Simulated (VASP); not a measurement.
# TiSb2: single point with PBEsol

The system is TiSb2.

```
Ti Sb
1.0
    -3.41125    3.41125    2.97998
     3.41125   -3.41125    2.97998
     3.41125    3.41125   -2.97998
Ti Sb
2 4
Direct
  0.25000 0.25000 0.00000
  0.75000 0.75000 0.00000
  0.65156 0.15156 0.80312
  0.15156 0.34844 0.50000
  0.34844 0.84844 0.19688
  0.84844 0.65156 0.50000
```

```json
{
 "Program": "VASP 6.6.1",
 "Task": "single point",
 "Functional": "PBEsol",
 "Potentials or basis": "VASP PAW PBE potentials, release 64 (Ti_sv, Sb)",
 "Cutoff": "520 eV",
 "k mesh": "6 × 6 × 6",
 "Occupations": "fermi-dirac, width 0.15 eV",
 "Spin": "no spin polarisation",
 "Dipole correction": "no",
 "Further INCAR settings": "ALGO = Fast; EDIFF = 1e-07; NBANDS = 31"
}
```

| Quantity | Value |
| --- | --- |
| Pressure | -7.4 GPa |
| Largest force | 0.136 eV/Å |
| Band gap on the k mesh | none (metal or under the smearing width) |

Forces in eV/Å, atoms in the order of the input:
```
Ti   0.000  0.000  0.000
Ti   0.000  0.000  0.000
Sb   0.097  0.097  0.000
Sb  -0.097  0.097  0.000
Sb  -0.097 -0.097  0.000
Sb   0.097 -0.097  0.000
```

Stress tensor (GPa, compression positive):
```
-7.25  0.00  0.00
 0.00 -7.25  0.00
 0.00  0.00 -7.70
```

Levels at points of the mesh, in eV from the Fermi level:
| k point | band 18 | band 19 | band 20 | band 21 | band 22 | band 23 | band 24 | band 25 | band 26 | band 27 |
| --- | --- | --- | --- | --- | --- | --- | --- | --- | --- | --- |
| (0.00, 0.00, 0.00) | -2.69 | -2.69 | -2.35 | -1.41 | -0.72 | 0.40 | 0.80 | 1.29 | 1.29 | 1.63 |
| (0.50, 0.00, 0.00) | -1.82 | -1.09 | -1.09 | -0.52 | -0.52 | 0.50 | 0.50 | 0.94 | 0.94 | 1.68 |
| (0.50, 0.50, 0.00) | -2.36 | -2.19 | -1.84 | -0.56 | -0.51 | 0.23 | 0.70 | 0.94 | 1.64 | 1.78 |
| (0.50, 0.50, 0.50) | -1.73 | -0.76 | -0.39 | -0.35 | 0.57 | 0.57 | 0.65 | 0.76 | 1.84 | 1.84 |

Run time: 7.4 min on 1 thread of Intel(R) Xeon(R) Platinum 8375C CPU @ 2.90GHz (Ice Lake), on a shared host, peak memory 0.32 GiB.

Caveat: the PAW data sets were made with another functional, which shifts forces and pressure a little. The run has no spin-orbit coupling, so splittings on Sb are missing.
